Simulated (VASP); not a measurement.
# InF3 (R-3c) in VASP: a series of runs

One crystal, InF3, is run at these levels: PBE, r2SCAN; tasks: single point.

Program: VASP 6.6.1. These are calculated values, not measurements. Logs are shortened: lines on timing, memory, paths and dates and some standing lists are left out, and cuts for length are marked.

## 1. The crystal as given

Symmetry: R-3c, No. 167, trigonal system. Conventional cell: a = 5.297 Å, b = 5.297 Å, c = 14.601 Å, α = 90.00°, β = 90.00°, γ = 120.00°. Around In (site symmetry -3) lie 6 F at 2.08 Å. F (site symmetry 2) has 2 In at 2.08 Å as nearest neighbours.

## 2. Single point, PBE

The input, INCAR:

```
PREC     = Accurate       # precision mode
ENCUT    = 520            # plane-wave cutoff, eV
EDIFF    = 1E-6           # SCF threshold, eV
ISMEAR   = 0              # smearing method
SIGMA    = 0.01           # smearing width, eV
LREAL    = F              # projectors in reciprocal space
LASPH    = T              # aspherical terms in the spheres
NELM     = 100            # most SCF steps
ALGO     = Normal         # electronic algorithm
ISIF     = 2              # what is computed and relaxed
LWAVE    = F              # write WAVECAR
LCHARG   = F              # write CHGCAR
GGA      = PE             # functional
NBANDS   = 44             # bands
```

The input, KPOINTS:

```
Automatic mesh
0
Gamma
  4 4 4
```

The input, POSCAR:

```
InF3
1.0
    2.6485243389      1.5291262400      4.8669707416
   -2.6485243389      1.5291262400      4.8669707416
    0.0000000000     -3.0582524800      4.8669707416
In F
2 6
Direct
    0.0000000000      0.0000000000      0.0000000000
    0.5000000000      0.5000000000      0.5000000000
    0.8829218222      0.6170781778      0.2500000000
    0.2500000000      0.8829218222      0.6170781778
    0.6170781778      0.2500000000      0.8829218222
    0.1170781778      0.3829218222      0.7500000000
    0.7500000000      0.1170781778      0.3829218222
    0.3829218222      0.7500000000      0.1170781778
```

Potentials or basis: VASP PAW PBE potentials, release 64 (In_d, F).

Run with:

```
cat potpaw_PBE.64/In_d/POTCAR potpaw_PBE.64/F/POTCAR > POTCAR
mpirun -np 1 vasp_std > vasp.out
```

OUTCAR:

```text
PREC = Accurate
   ENCUT = 520
   EDIFF = 1E-6
   ISMEAR = 0
   LREAL = F
   LASPH = T
   NELM = 100
   ISIF = 2
   GGA = PE

 ion  position               nearest neighbor table
   1  0.000  0.000  0.000-   3 2.08   6 2.08   4 2.08   7 2.08   5 2.08   8 2.08   2 3.91   2 3.91
                             2 3.91   2 3.91   2 3.91   2 3.91
   2  0.500  0.500  0.500-   3 2.08   6 2.08   5 2.08   8 2.08   7 2.08   4 2.08   1 3.91   1 3.91
                             1 3.91   1 3.91   1 3.91   1 3.91
   3  0.883  0.617  0.250-   1 2.08   2 2.08
   4  0.250  0.883  0.617-   1 2.08   2 2.08
   5  0.617  0.250  0.883-   2 2.08   1 2.08
   6  0.117  0.383  0.750-   1 2.08   2 2.08
   7  0.750  0.117  0.383-   1 2.08   2 2.08
   8  0.383  0.750  0.117-   2 2.08   1 2.08

  LATTYP: Found a trigonal (rhomboedric) cell.
 ALAT       =     5.7480703224
 COS(alpha) =     0.5753865108

  Lattice vectors:

 A1 = (   2.6485243389,   1.5291262400,   4.8669707416)
 A2 = (  -2.6485243389,   1.5291262400,   4.8669707416)
 A3 = (   0.0000000000,  -3.0582524800,   4.8669707416)

Analysis of symmetry for initial positions (statically):
=====================================================================
 Subroutine PRICEL returns:
 Original cell was already a primitive cell.

 Routine SETGRP: Setting up the symmetry group for a
 trigonal (rhombohedral) supercell.

 Subroutine GETGRP returns: Found 12 space group operations
 (whereof  6 operations were pure point group operations)
 out of a pool of 12 trial point group operations.

The static configuration has the point symmetry S_6 .
 The point group associated with its full space group is D_3d.

Analysis of symmetry for dynamics (positions and initial velocities):
=====================================================================
 Subroutine PRICEL returns:
 Original cell was already a primitive cell.

 Routine SETGRP: Setting up the symmetry group for a
 trigonal (rhombohedral) supercell.

 Subroutine GETGRP returns: Found 12 space group operations
 (whereof  6 operations were pure point group operations)
 out of a pool of 12 trial point group operations.

The dynamic configuration has the point symmetry S_6 .
 The point group associated with its full space group is D_3d.

 Subroutine INISYM returns: Found 12 space group operations
 (whereof  6 operations are pure point group operations),
 and found     1 'primitive' translations

----------------------------------------------------------------------------------------

                                     Primitive cell

  volume of cell :     118.2653

  direct lattice vectors                    reciprocal lattice vectors
     2.648524339  1.529126240  4.866970742     0.188784370  0.108994707  0.068488871
    -2.648524339  1.529126240  4.866970742    -0.188784370  0.108994707  0.068488871
     0.000000000 -3.058252480  4.866970742     0.000000000 -0.217989414  0.068488871

  length of vectors
     5.748070322  5.748070322  5.748070322     0.228495318  0.228495318  0.228495318

  position of ions in fractional coordinates (direct lattice)
     0.000000000  0.000000000  0.000000000
     0.500000000  0.500000000  0.500000000
     0.882921822  0.617078178  0.250000000
     0.250000000  0.882921822  0.617078178
     0.617078178  0.250000000  0.882921822
     0.117078178  0.382921822  0.750000000
     0.750000000  0.117078178  0.382921822
     0.382921822  0.750000000  0.117078178

  ion indices of the primitive-cell ions
   primitive index   ion index
                 1           1
                 2           2
                 3           3
                 4           4
                 5           5
                 6           6
                 7           7
                 8           8

----------------------------------------------------------------------------------------

 KPOINTS: Automatic mesh

Automatic generation of k-mesh.
 Grid dimensions read from file:
 generate k-points for:    4    4    4

 Generating k-lattice:

  Cartesian coordinates                     Fractional coordinates (reciprocal lattice)
     0.047196093  0.027248677  0.017122218     0.250000000  0.000000000 -0.000000000
    -0.047196093  0.027248677  0.017122218     0.000000000  0.250000000 -0.000000000
     0.000000000 -0.054497354  0.017122218    -0.000000000 -0.000000000  0.250000000

  Length of vectors
     0.057123829  0.057123829  0.057123829

  Shift w.r.t. Gamma in fractional coordinates (k-lattice)
     0.000000000  0.000000000  0.000000000

 Subroutine IBZKPT returns following result:
 ===========================================

 Found     13 irreducible k-points:

 Following reciprocal coordinates:
            Coordinates               Weight
  0.000000  0.000000  0.000000      1.000000
  0.250000 -0.000000  0.000000      6.000000
  0.500000 -0.000000  0.000000      3.000000
  0.250000  0.250000  0.000000      6.000000
  0.500000  0.250000  0.000000     12.000000
 -0.250000  0.250000  0.000000      6.000000
  0.500000  0.500000  0.000000      3.000000
  0.250000  0.250000  0.250000      2.000000
  0.500000  0.250000  0.250000      6.000000
 -0.250000  0.250000  0.250000      6.000000
  0.500000  0.500000  0.250000      6.000000
 -0.250000  0.500000  0.250000      6.000000
  0.500000  0.500000  0.500000      1.000000
   k-points           NKPTS =     13   k-points in BZ     NKDIM =     13   number of bands    NBANDS=     44
   number of dos      NEDOS =    301   number of ions     NIONS =      8
   total plane-waves  NPLWV = 110592
   dimension x,y,z NGX =    48 NGY =   48 NGZ =   48
   dimension x,y,z NGXF=    96 NGYF=   96 NGZF=   96
   ions per type =               2   6
   NGX,Y,Z   is equivalent  to a cutoff of  13.88, 13.88, 13.88 a.u.
   NGXF,Y,Z  is equivalent  to a cutoff of  27.77, 27.77, 27.77 a.u.
 SYSTEM =  unknown system
   PREC   = accura    normal or accurate (medium, high low for compatibility)
   ISTART =      0    job   : 0-new  1-cont  2-samecut
   ICHARG =      2    charge: 1-file 2-atom 10-const
   ISPIN  =      1    spin polarized calculation?
   LNONCOLLINEAR =      F non collinear calculations
   LSORBIT =      F    spin-orbit coupling
   LASPH  =      T    aspherical Exc in radial PAW
   ENCUT  =  520.0 eV  38.22 Ry    6.18 a.u.  10.69 10.69 10.69*2*pi/ulx,y,z
   NELM   =    100;   NELMIN=  2; NELMDL= -5     # of ELM steps
   EDIFF  = 0.1E-05   stopping-criterion for ELM
   LREAL  =      F    real-space projection
   EDIFFG = 0.1E-04   stopping-criterion for IOM
   NSW    =      0    number of steps for IOM
   IBRION =     -1    ionic relax: 0-MD 1-quasi-New 2-CG
   NFREE  =      0    steps in history (QN), initial steepest desc. (CG)
   ISIF   =      2    stress and relaxation
   ISYM   =      2    0-nonsym 1-usesym 2-fastsym
   POTIM  = 0.5000    time-step for ionic-motion
   TEBEG  =    0.0;   TEEND  =   0.0 temperature during run
   PSTRESS=    0.0 pullay stress
   NELECT =      68.0000    total number of electrons
   NUPDOWN=      -1.0000    fix difference up-down
   EMIN   =  10.00;   EMAX   =-10.00  energy-range for DOS
   EFERMI =   0.00;   METHOD = LEGACY
   ISMEAR =     0;   SIGMA  =   0.01  broadening in eV -4-tet -1-fermi 0-gaus
   EFERMI_NEDOS =   21; number of points for ismear=-14 and -15
   IALGO  =     38    algorithm
   IMIX   =      4    mixing-type and parameters
     AMIX     =   0.40;   BMIX     =  1.00
     AMIX_MAG =   1.60;   BMIX_MAG =  1.00
  volume/ion in A,a.u.               =      14.78        99.76
  Fermi-wavevector in a.u.,A,eV,Ry     =   1.361315  2.572513 25.214033  1.853179
  Thomas-Fermi vector in A             =   2.487902
   LORBIT       =      0    0 simple, 1 ext, 2 COOP (PROOUT), +10 PAW based schemes
   GGA     = PE    functional components
   LHFCALC =     F    Hartree Fock is set to
   AEXX    =    0.0000 exact exchange contribution
   IVDW    =     0    specifies the selected vdW correction
   LEPSILON=     F    determine dielectric tensor
   LRPA    =     F    only Hartree local field effects (RPA)
 non-spin polarized calculation
 Gauss-broadening in eV      SIGMA  =   0.01
  energy-cutoff  :      520.00
  volume of cell :      118.27
 maximum number of plane-waves:      3206
 NGX is ok and might be reduce to    48
   NGX = 21   NGY = 21   NGZ = 21

 number of electron      67.9999998 magnetization

 Free energy of the ion-electron system (eV)
  ---------------------------------------------------
  ext. energy  EPLUGINS =         0.00000000
  ---------------------------------------------------
  free energy    TOTEN  =       -35.85894983 eV

  energy without entropy =      -35.85894983  energy(sigma->0) =      -35.85894983

 E-fermi :  -1.0661     XC(G=0):  -9.1653

 val. band max:       -1.1549765306   @ k =   0.5000   0.5000   0.0000
 cond. band min:       3.1513118839   @ k =   0.0000   0.0000   0.0000
 fundamental gap:      4.3062884145
 Fermi energy:        -1.0661226645

 k-point     1 :       0.0000    0.0000    0.0000
  band No.  band energies     occupation
      1     -21.4786      2.00000
      2     -21.0597      2.00000
      3     -21.0597      2.00000
      4     -20.9319      2.00000
      5     -20.8667      2.00000
      6     -20.8667      2.00000
[... 36 lines left out ...]
     43      12.9119      0.00000
     44      13.1811      0.00000

 k-point     2 :       0.2500   -0.0000    0.0000
  band No.  band energies     occupation
      1     -21.3909      2.00000
      2     -21.0457      2.00000
      3     -21.0397      2.00000
      4     -20.9636      2.00000
      5     -20.9355      2.00000
      6     -20.9016      2.00000
[... 36 lines left out ...]
     43      12.8979      0.00000
     44      13.9586      0.00000

 k-point     3 :       0.5000   -0.0000    0.0000
  band No.  band energies     occupation
      1     -21.1802      2.00000
      2     -21.1802      2.00000
      3     -20.9951      2.00000
      4     -20.9951      2.00000
      5     -20.9702      2.00000
      6     -20.9702      2.00000
[... 36 lines left out ...]
     43      13.8759      0.00000
     44      13.8759      0.00000

 k-point     4 :       0.2500    0.2500    0.0000
  band No.  band energies     occupation
      1     -21.3821      2.00000
      2     -21.0527      2.00000
      3     -21.0176      2.00000
      4     -21.0150      2.00000
      5     -20.9158      2.00000
      6     -20.8926      2.00000
[... 365 lines left out ...]
     43      13.0432      0.00000
     44      14.1795      0.00000

 k-point    12 :      -0.2500    0.5000    0.2500
  band No.  band energies     occupation
      1     -21.1978      2.00000
      2     -21.1978      2.00000
      3     -21.0014      2.00000
      4     -21.0014      2.00000
      5     -20.9419      2.00000
      6     -20.9419      2.00000
[... 36 lines left out ...]
     43      13.4791      0.00000
     44      13.4791      0.00000

 k-point    13 :       0.5000    0.5000    0.5000
  band No.  band energies     occupation
      1     -21.2140      2.00000
      2     -21.2140      2.00000
      3     -20.9654      2.00000
      4     -20.9654      2.00000
      5     -20.9654      2.00000
      6     -20.9654      2.00000
[... 36 lines left out ...]
     43      14.0024      0.00000
     44      14.0024      0.00000

------------------------ aborting loop because EDIFF is reached ----------------------------------------

  FORCE on cell =-STRESS in cart. coord.  units (eV):
  Direction    XX          YY          ZZ          XY          YZ          ZX
  --------------------------------------------------------------------------------------
  -------------------------------------------------------------------------------------
  Total        3.7426205      3.7426205      3.7847540     -0.0000000      0.0000000      0.0000000
  in kB       50.7024658     50.7024658     51.2732611     -0.0000000      0.0000000      0.0000000
  external PRESSURE =      50.8927309 kB  Pullay stress =       0.0000000 kB

 VOLUME and BASIS-vectors are now :
 -----------------------------------------------------------------------------
  energy-cutoff  :      520.00
  volume of cell :      118.27
      direct lattice vectors                 reciprocal lattice vectors
     2.648524339  1.529126240  4.866970742     0.188784370  0.108994707  0.068488871
    -2.648524339  1.529126240  4.866970742    -0.188784370  0.108994707  0.068488871
     0.000000000 -3.058252480  4.866970742     0.000000000 -0.217989414  0.068488871

 POSITION                                       TOTAL-FORCE (eV/Angst)
 -----------------------------------------------------------------------------------
      0.00000      0.00000      0.00000         0.000000      0.000000     -0.000000
      0.00000      0.00000      7.30046         0.000000     -0.000000     -0.000000
      0.70409      1.52913      8.51720         0.231554      0.000000     -0.000000
     -1.67631     -0.15480      8.51720        -0.115777      0.200532     -0.000000
      0.97222     -1.37433      8.51720        -0.115777     -0.200532     -0.000000
     -0.70409     -1.52913      6.08371        -0.231554      0.000000      0.000000
      1.67631      0.15480      6.08371         0.115777     -0.200532     -0.000000
     -0.97222      1.37433      6.08371         0.115777      0.200532     -0.000000
 -----------------------------------------------------------------------------------
    total drift:                               -0.000000      0.000000     -0.000000

  FREE ENERGIE OF THE ION-ELECTRON SYSTEM (eV)
  ---------------------------------------------------
  free  energy   TOTEN  =       -35.8589498345 eV

  energy  without entropy=      -35.8589498345  energy(sigma->0) =      -35.85894983
```

It took 2.3 min on 1 thread of Intel Xeon Platinum 8375C at 2.90GHz (Ice Lake), shared host; peak memory 0.33 GiB.

Results:

| Property | Result |
| --- | --- |
| Free energy | -35.8589 eV |
| Pressure | 5.1 GPa |
| Largest force | 0.232 eV/Å |
| Band gap on the k mesh | 4.31 eV, indirect (least direct gap 4.36 eV) |

Forces in eV/Å, atoms in the order of the input:
```
In   0.000  0.000  0.000
In   0.000  0.000  0.000
F    0.232  0.000  0.000
F   -0.116  0.201  0.000
F   -0.116 -0.201  0.000
F   -0.232  0.000  0.000
F    0.116 -0.201  0.000
F    0.116  0.201  0.000
```

Caveat: spin-orbit coupling is left out, which moves the levels of the heavy elements. PBE gaps usually lie below the measured ones, often by a third to a half.

(Continued in part 2 of 2.)
